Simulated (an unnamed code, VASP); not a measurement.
# Li4ZnP2S8 (P1): VASP beside the unnamed code, part 2 of 2

One calculation is typed for both programs; each brings its own data sets. How far apart do they land? The structure shown is the start of the unnamed-code relaxation below; VASP solves that cell, so the two are compared at the walk's first step.

VASP 6.6.1 and the unnamed code.

So far: Set-up; the unnamed code: relaxation, PBEsol.

## 3. VASP: single point, PBEsol, start cell

Level of this step: PBEsol; plane waves and PAW (Li_sv, Zn, P, S) (VASP).

The same cell, functional, mesh and smearing now go to VASP, with its own data sets.

Lines of VASP's logs that name or quote its potential files are left out.

The input, INCAR:

```
SYSTEM = Li4ZnP2S8
PREC = Accurate
ENCUT = 650
EDIFF = 1E-06
NELM = 120
ISMEAR = -1
SIGMA = 0.01
LREAL = .FALSE.
ALGO = Normal
GGA = PS
NBANDS = 104
LORBIT = 11
LWAVE = .FALSE.
LCHARG = .FALSE.
ISIF = 2
LASPH = .TRUE.
GGA_COMPAT = .FALSE.
EFERMI = MIDGAP
KPAR = 4
```

The input, POSCAR:

```
Li4ZnP2S8
1.0
    6.2522110000      0.0000000000      0.0000000000
   -1.7976840000     10.1252440000      0.0000000000
   -0.9370010000     -2.3096990000     10.0205180000
Li Zn P S
8 2 4 16
Direct
    0.4590399708      0.8785909936      0.8367939661
    0.9878960606      0.8882260081      0.3146089853
    0.6790439663      0.2631000250      0.8852919580
    0.0473890627      0.0177500124      0.0029130231
    0.2775920066      0.4996510176      0.7749150293
    0.1835389740      0.2727499734      0.3894490285
    0.8848820009      0.7378750193      0.6322510473
    0.4046620203      0.7580700098      0.1393509797
    0.5485570016      0.0148469779      0.5084849905
    0.7775359613      0.5030259865      0.2611140462
    0.3445959816      0.6342210407      0.4517089835
    0.1090299933      0.1205709572      0.6945980238
    0.5996119735      0.1367500399      0.1968089873
    0.8470590645      0.6421969821      0.9575430132
    0.8032890368      0.2997769775      0.3280639783
    0.0533230754      0.8105890342      0.0799670237
    0.3014739108      0.2805959460      0.8232879777
    0.5390850505      0.8079659991      0.5797079552
    0.5349300056      0.6807420165      0.9330579517
    0.8066710234      0.1752479897      0.6665200342
    0.0320929661      0.6804439829      0.4178359841
    0.2945069240      0.1746910074      0.1802529570
    0.6240719781      0.9698330164      0.2854739645
    0.8613180487      0.4763969736      0.0420169895
    0.0964490761      0.9497150385      0.7698299629
    0.3598869690      0.4815119792      0.5432479638
    0.2070519694      0.0828409781      0.5019169668
    0.4460699759      0.5888339848      0.2663029995
    0.6946940481      0.0849759821      0.0110189912
    0.9446540132      0.5882149480      0.7756689824
```

The input, KPOINTS:

```
Automatic mesh
0
Gamma
5 3 3
0 0 0
```

PAW data sets: Li_sv, Zn, P and S (PBE family, release 64).

Started as:

```sh
> mpirun -np 4 vasp_std
```

Numbers of over 12 decimals in the logs are rounded to 6 here.

The program printed:

```text
[banner, memory and clock lines left out]
running    4 mpi-ranks, on    1 nodes
 distrk:  each k-point on    1 cores,    4 groups
 distr:  one band on    1 cores,    1 groups

 POSCAR found type information on POSCAR LiZnP S
 POSCAR found :  4 types and      30 ions
|                                                                             |
|               ----> ADVICE to this user running VASP <----                  |
|                                                                             |
|     You have a (more or less) 'large supercell' and for larger cells it     |
|     might be more efficient to use real-space projection operators.         |
|     Therefore, try LREAL= Auto in the INCAR file.                           |
|     Mind: For very accurate calculation, you might also keep the            |
|     reciprocal projection scheme (i.e. LREAL=.FALSE.).                      |
|                                                                             |

|                                                                             |
|               ----> ADVICE to this user running VASP <----                  |
|                                                                             |
|     You enforced a specific xc type in the INCAR file but a different       |
|     [... a line on the potential file left out ...]
|     I HOPE YOU KNOW WHAT YOU ARE DOING!                                     |
|                                                                             |

 LDA part: xc-table for (Slater+PW92), standard interpolation
 POSCAR, INCAR and KPOINTS ok, starting setup
 FFT: planning ... GRIDC
 FFT: planning ... GRID_SOFT
 FFT: planning ... GRID
 WAVECAR not read
 entering main loop
       N       E                     dE             d eps       ncg     rms          rms(c)
DAV:   1     0.143646788566E+04    0.14365E+04   -0.74752E+04  4784   0.175E+03
DAV:   2     0.876802265162E+02   -0.13488E+04   -0.12733E+04  5400   0.391E+02
DAV:   3    -0.120526942000E+03   -0.20821E+03   -0.20544E+03  5872   0.151E+02
DAV:   4    -0.137471484953E+03   -0.16945E+02   -0.16842E+02  6936   0.436E+01
DAV:   5    -0.141262132766E+03   -0.37906E+01   -0.37858E+01  8992   0.127E+01    0.295E+01
DAV:   6    -0.136438356726E+03    0.48238E+01   -0.96766E+00  6992   0.422E+01    0.219E+01
DAV:   7    -0.136347685315E+03    0.90671E-01   -0.10493E+01  6008   0.874E+00    0.598E+00
DAV:   8    -0.136183769128E+03    0.16392E+00   -0.12657E+00  5544   0.349E+00    0.297E+00
DAV:   9    -0.136187045814E+03   -0.32767E-02   -0.22418E-01  6360   0.130E+00    0.175E+00
DAV:  10    -0.136187959744E+03   -0.91393E-03   -0.19052E-02  6992   0.557E-01    0.721E-01
DAV:  11    -0.136189306708E+03   -0.13470E-02   -0.68672E-03  7760   0.406E-01    0.274E-01
DAV:  12    -0.136189644120E+03   -0.33741E-03   -0.12643E-03  7272   0.244E-01    0.144E-01
DAV:  13    -0.136189754554E+03   -0.11043E-03   -0.45139E-04  6880   0.106E-01    0.858E-02
DAV:  14    -0.136189810705E+03   -0.56151E-04   -0.14095E-04  6768   0.617E-02    0.381E-02
DAV:  15    -0.136189830900E+03   -0.20195E-04   -0.41993E-05  6368   0.405E-02    0.296E-02
DAV:  16    -0.136189833648E+03   -0.27483E-05   -0.12790E-05  6392   0.141E-02    0.153E-02
DAV:  17    -0.136189835812E+03   -0.21638E-05   -0.40202E-06  4928   0.879E-03    0.559E-03
DAV:  18    -0.136189836364E+03   -0.55245E-06   -0.95349E-07  3536   0.546E-03
   1 F= -.13618984E+03 E0= -.13618984E+03  d E =0.000000E+00
```

Hardware: 4 MPI ranks of Intel Xeon Platinum 8375C at 2.90GHz (Ice Lake), shared host.

From OUTCAR (step 3):

```text
ion  position               nearest neighbor table
   1  0.459  0.879  0.837-  19 2.54  25 2.58  29 2.60
   2  0.988  0.888  0.315-  16 2.49  27 2.57  23 2.57  21 2.62
   3  0.679  0.263  0.885-  17 2.44  29 2.46  24 2.46  20 2.51
   4  0.047  0.018  0.003-  22 2.40  16 2.43  29 2.43  25 2.43
   5  0.278  0.500  0.775-  30 2.41  17 2.43  19 2.44  26 2.47
   6  0.184  0.273  0.389-  22 2.41  26 2.41  15 2.48  27 2.49
   7  0.885  0.738  0.632-  30 2.39  25 2.43  18 2.45  21 2.47
   8  0.405  0.758  0.139-  19 2.38  16 2.41  28 2.42  23 2.48
   9  0.549  0.015  0.508-  20 2.34  27 2.36  23 2.36  18 2.38
  10  0.778  0.503  0.261-  24 2.34  15 2.36  28 2.39  21 2.41
  11  0.345  0.634  0.452-  26 2.00  28 2.06  18 2.10  21 2.11
  12  0.109  0.121  0.695-  17 2.01  25 2.05  20 2.08  27 2.12
  13  0.600  0.137  0.197-  22 2.01  29 2.05  15 2.07  23 2.13
  14  0.847  0.642  0.958-  30 2.03  19 2.06  16 2.07  24 2.08
  15  0.803  0.300  0.328-  13 2.07  10 2.36   6 2.48
  16  0.053  0.811  0.080-  14 2.07   8 2.41   4 2.43   2 2.49
  17  0.301  0.281  0.823-  12 2.01   5 2.43   3 2.44
  18  0.539  0.808  0.580-  11 2.10   9 2.38   7 2.45
  19  0.535  0.681  0.933-  14 2.06   8 2.38   5 2.44   1 2.54
  20  0.807  0.175  0.667-  12 2.08   9 2.34   3 2.51
  21  0.032  0.680  0.418-  11 2.11  10 2.41   7 2.47   2 2.62
  22  0.295  0.175  0.180-  13 2.01   4 2.40   6 2.41
  23  0.624  0.970  0.285-  13 2.13   9 2.36   8 2.48   2 2.57
  24  0.861  0.476  0.042-  14 2.08  10 2.34   3 2.46
  25  0.096  0.950  0.770-  12 2.05   4 2.43   7 2.43   1 2.58
  26  0.360  0.482  0.543-  11 2.00   6 2.41   5 2.47
  27  0.207  0.083  0.502-  12 2.12   9 2.36   6 2.49   2 2.57
  28  0.446  0.589  0.266-  11 2.06  10 2.39   8 2.42
  29  0.695  0.085  0.011-  13 2.05   4 2.43   3 2.46   1 2.60
  30  0.945  0.588  0.776-  14 2.03   7 2.39   5 2.41

  LATTYP: Found a triclinic cell.
 ALAT       =     6.2522110000
 B/A-ratio  =     1.8514578390
 C/A-ratio  =     1.7692617994
 COS(alpha) =     0.0022685263
 COS(beta)  =     0.4026946583
 COS(gamma) =     0.4591694388

 Subroutine GETGRP returns: Found  1 space group operations
 (whereof  1 operations were pure point group operations)

The static configuration has the point symmetry C_1 .

 Found     23 irreducible k-points:

   k-points           NKPTS =     23   k-points in BZ     NKDIM =     23   number of bands    NBANDS=    104

   dimension x,y,z NGX =    54 NGY =   90 NGZ =   90
   dimension x,y,z NGXF=   108 NGYF=  180 NGZF=  180

   ENCUT  =  650.0 eV  47.77 Ry    6.91 a.u.  13.00 21.38 21.47*2*pi/ulx,y,z

   NELECT =     164.0000    total number of electrons

 k-points in reciprocal lattice and weights: Automatic mesh
   0.00000000  0.00000000  0.00000000       0.022
   0.20000000 -0.00000000 -0.00000000       0.044
   0.40000000  0.00000000  0.00000000       0.044
   0.00000000  0.33333333 -0.00000000       0.044
   0.20000000  0.33333333 -0.00000000       0.044
   0.40000000  0.33333333  0.00000000       0.044
  -0.40000000  0.33333333 -0.00000000       0.044
  -0.20000000  0.33333333  0.00000000       0.044
   0.00000000  0.00000000  0.33333333       0.044
[...]
-0.40000000 -0.33333333  0.33333333       0.044
  -0.20000000 -0.33333333  0.33333333       0.044

 average (electrostatic) potential at core
       1 -62.2758       2 -62.2015       3 -61.5022       4 -61.2525       5 -61.2536
       6 -61.4441       7 -61.4581       8 -61.3435       9 -36.5654      10 -36.4612
      11 -88.1870      12 -88.0477      13 -88.0852      14 -87.8743      15 -88.9208
      16 -88.5537      17 -88.4459      18 -89.1599      19 -88.5007      20 -88.9478
      21 -89.1484      22 -88.4896      23 -89.1334      24 -88.7593      25 -88.6753
      26 -88.5656      27 -89.0996      28 -88.9965      29 -88.6592      30 -88.3263

 E-fermi :   2.9477

 k-point     1 :       0.0000    0.0000    0.0000
  band No.  band energies     occupation
    ...
     78       1.1629      2.00000
     79       1.2452      2.00000
     80       1.4062      2.00000
     81       1.4353      2.00000
     82       1.5132      2.00000
     83       4.4345      0.00000
     84       4.6009      0.00000
     85       4.6771      0.00000
     86       4.8023      0.00000
     87       5.0168      0.00000
    ...

 k-point     2 :       0.2000   -0.0000   -0.0000
  band No.  band energies     occupation
    ...
     78       1.1920      2.00000
     79       1.2657      2.00000
     80       1.3764      2.00000
     81       1.4588      2.00000
     82       1.5300      2.00000
     83       4.4167      0.00000
     84       4.5503      0.00000
     85       4.7803      0.00000
     86       4.8252      0.00000
     87       5.0845      0.00000
    ...

 k-point     3 :       0.4000    0.0000    0.0000
  band No.  band energies     occupation
    ...
     78       1.2603      2.00000
     79       1.2927      2.00000
     80       1.3805      2.00000
     81       1.4098      2.00000
     82       1.5757      2.00000
     83       4.4197      0.00000
     84       4.5193      0.00000
     85       4.6599      0.00000
     86       4.8209      0.00000
     87       5.1818      0.00000
    ...

  Total       -7.1046548     -7.0933762     -6.9959206     -0.1139215      0.0801493      0.0118761
  in kB      -17.9442068    -17.9157205    -17.6695773     -0.2877312      0.2024328      0.0299955
  external PRESSURE =     -17.8431682 kB  Pullay stress =       0.0000000 kB

  energy-cutoff  :      650.00
  volume of cell :      634.35
      direct lattice vectors                 reciprocal lattice vectors
     6.252211000  0.000000000  0.000000000     0.159943418  0.028397116  0.021501477
    -1.797684000 10.125244000  0.000000000     0.000000000  0.098763052  0.022764584
    -0.937001000 -2.309699000 10.020518000     0.000000000  0.000000000  0.099795240

 POSITION                                       TOTAL-FORCE (eV/Angst)
 -----------------------------------------------------------------------------------
      0.50651      6.96321      8.38511         0.005164      0.008772     -0.005603
      4.28500      8.26685      3.15255        -0.011844      0.003678     -0.001470
      2.94304      0.61919      8.87108         0.005418      0.003646     -0.002971
      0.26165      0.17300      0.02919         0.005146     -0.000547      0.002056
      0.11125      3.26927      7.76505        -0.001691      0.008081      0.001690
      0.29229      1.86215      3.90248         0.011907      0.007029     -0.006016
      3.61358      6.01086      6.33548        -0.000691      0.001660      0.004269
      1.03669      7.35378      1.39637        -0.003732     -0.002094      0.003388
      2.92655     -1.02412      5.09528        -0.001950     -0.015279      0.001036
      3.71237      4.49017      2.61650         0.014694      0.011563     -0.011850
      0.59111      5.37833      4.52636         0.006131     -0.035319      0.017629
     -0.18591     -0.38350      6.96023         0.027134      0.003358     -0.001872
      3.31866      0.93006      1.97213        -0.021742      0.008560      0.006813
      3.24431      4.29076      9.59508         0.001552      0.004029     -0.003328
      4.17603      2.27759      3.28737        -0.043643      0.100064     -0.086385
     -1.19872      8.02271      0.80131        -0.021405     -0.018825     -0.037441
      0.60903      0.93955      8.24977        -0.039973     -0.076242     -0.087954
      1.37482      6.84190      5.80897        -0.040887      0.109747     -0.105261
      1.24646      4.73760      9.34972         0.048503     -0.013507      0.019599
      4.10391      0.23497      6.67888        -0.011213     -0.137282     -0.115354
     -1.41408      5.92459      4.18693         0.002013     -0.099829     -0.093314
      1.35838      1.35246      1.80623         0.074260     -0.046164      0.020759
      1.89089      9.16044      2.86060        -0.071857      0.064951      0.121107
      4.48936      4.72659      0.42103        -0.085562      0.051084      0.143815
     -1.82560      7.83802      7.71410        -0.022260      0.030690     -0.039627
      0.87546      3.62069      5.44363        -0.022710      0.109318     -0.032004
      0.67531     -0.32049      5.02947         0.119384     -0.052851      0.049218
      1.48086      5.34701      2.66849         0.120858     -0.033530      0.052011
      4.18029      0.83495      0.11042        -0.017263     -0.003812      0.078861
      4.12195      4.16426      7.77261        -0.023744      0.009051      0.108198
 -----------------------------------------------------------------------------------
    total drift:                                0.000485      0.000479      0.000549

  FREE ENERGIE OF THE ION-ELECTRON SYSTEM (eV)
  ---------------------------------------------------
  free  energy   TOTEN  =      -136.1898363645 eV

  energy  without entropy=     -136.1898363645  energy(sigma->0) =     -136.18983636

 total charge
# of ion       s       p       d       tot
------------------------------------------
    1        2.009   0.037   0.000   2.045
    2        2.011   0.041   0.000   2.053
    3        2.016   0.052   0.000   2.068
    4        2.020   0.060   0.000   2.081
    5        2.019   0.056   0.000   2.075
    6        2.018   0.056   0.000   2.074
    7        2.019   0.058   0.000   2.077
    8        2.021   0.061   0.000   2.082
    9        0.520   0.459   9.790  10.770
   10        0.514   0.439   9.791  10.744
   11        0.972   1.364   0.000   2.335
   12        0.971   1.366   0.000   2.337
   13        0.970   1.363   0.000   2.333
   14        0.969   1.368   0.000   2.336
   15        1.335   2.379   0.000   3.714
   16        1.326   2.423   0.000   3.749
   17        1.334   2.408   0.000   3.742
   18        1.330   2.390   0.000   3.720
   19        1.326   2.424   0.000   3.750
   20        1.336   2.376   0.000   3.711
   21        1.328   2.390   0.000   3.718
   22        1.335   2.410   0.000   3.746
   23        1.327   2.392   0.000   3.719
   24        1.334   2.383   0.000   3.717
   25        1.330   2.415   0.000   3.745
   26        1.337   2.405   0.000   3.742
   27        1.328   2.393   0.000   3.721
   28        1.336   2.380   0.000   3.716
   29        1.326   2.418   0.000   3.744
   30        1.333   2.411   0.000   3.744
--------------------------------------------------
tot         42.350  45.176  19.581 107.107

[... 3 further parts left out ...]
```

The run ends at a pressure of -1.78 GPa, with forces up to 0.18 eV/Å.

## 4. Side by side

Known differences besides the potentials themselves: the cutoff is 420 eV in the unnamed code and 650 eV in VASP; the unnamed code makes its cores anew for this functional, VASP keeps those of its PBE data sets. Total energies have different zeros and are not compared.

Forces on 10 of the 30 atoms, those with the largest forces and the largest differences (eV/Å; atoms numbered as in POSCAR):

```
atom         unnamed x, y, z            VASP x, y, z
 S15   -0.027, 0.138, -0.067   -0.044, 0.100, -0.086
 S17  -0.018, -0.040, -0.056  -0.040, -0.076, -0.088
 S18   -0.025, 0.145, -0.085   -0.041, 0.110, -0.105
 S20  -0.055, -0.134, -0.126  -0.011, -0.137, -0.115
 S22    0.023, -0.036, 0.017    0.074, -0.046, 0.021
 S23    -0.071, 0.034, 0.147    -0.072, 0.065, 0.121
 S24    -0.087, 0.012, 0.168    -0.086, 0.051, 0.144
 S26   -0.017, 0.060, -0.010   -0.023, 0.109, -0.032
 S27    0.146, -0.054, 0.017    0.119, -0.053, 0.049
 S28    0.150, -0.035, 0.015    0.121, -0.034, 0.052
```

The forces differ by 20 meV/Å r.m.s., which is 37.5 % of the r.m.s. force of 0.053 eV/Å (both taken over all components).

## 5. What came out

```json
{
 "r.m.s. force difference (single point, PBEsol, start cell)": "20 meV/Å"
}
```

The r.m.s. force difference is 20 meV/Å (single point, PBEsol, start cell), beyond the 12 meV/Å picked in this series as the mark of a large difference. What causes the difference of the single point, PBEsol, start cell pair stays open here. Such differences can come from data sets, numerical settings and the points named under the comparisons, not from the functional's error against experiment.

[Lines on the potential files, build, host, timing and source positions are cut from VASP's logs without a mark.]

[Logs are printed without paths, hosts, clocks, repeated set-up lines and the standing remarks that a program may print on its own settings, such as how far it seeks lower states.]

[Hosts, paths, dates, database ids (printed as entryN), source tags and the programs' standing remarks are cut or masked in the printed files.]

[VASP runs that did not converge can be left out without a line of their own.]
